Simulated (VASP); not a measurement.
NbRu, 2 atoms in the cell. The structure is cubic, space group Pm-3m (No. 221). Conventional cell: a = 3.184 Å, b = 3.184 Å, c = 3.184 Å, α = 90.00°, β = 90.00°, γ = 90.00°. Nb (site symmetry m-3m) is surrounded by 8 Ru at 2.76 Å. Ru (site symmetry m-3m) has 8 Nb at 2.76 Å as nearest neighbours. 

| Property | Result |
| --- | --- |
| Program | VASP 6.6.1 |
| Task | single point |
| Functional | PBE |
| Potentials or basis | VASP PAW PBE potentials, release 64 (Nb_sv, Ru_pv) |
| Cutoff | 520 eV |
| k mesh | 6 × 6 × 6 |
| Occupations | gaussian, width 0.1 eV |
| Spin | no spin polarisation |
| Dipole correction | no |
| Further INCAR settings | ALGO = Normal; EDIFF = 1e-06; NBANDS = 20 |

Potentials or basis: VASP PAW PBE potentials, release 64 (Nb_sv, Ru_pv).

Command:

```bash
$ cat potpaw_PBE.64/Nb_sv/POTCAR potpaw_PBE.64/Ru_pv/POTCAR > POTCAR
$ mpirun -np 1 vasp_std > vasp.out
```

Hardware: 1 thread of Intel(R) Xeon(R) 6975P-C (Granite Rapids), on a shared host.

Task: Estimate the wall time of this run.

Result: It took 5 s on 1 thread of Intel(R) Xeon(R) 6975P-C (Granite Rapids) (shared host), peak memory 0.14 GiB. Counts: scf iterations 13, k points 20.
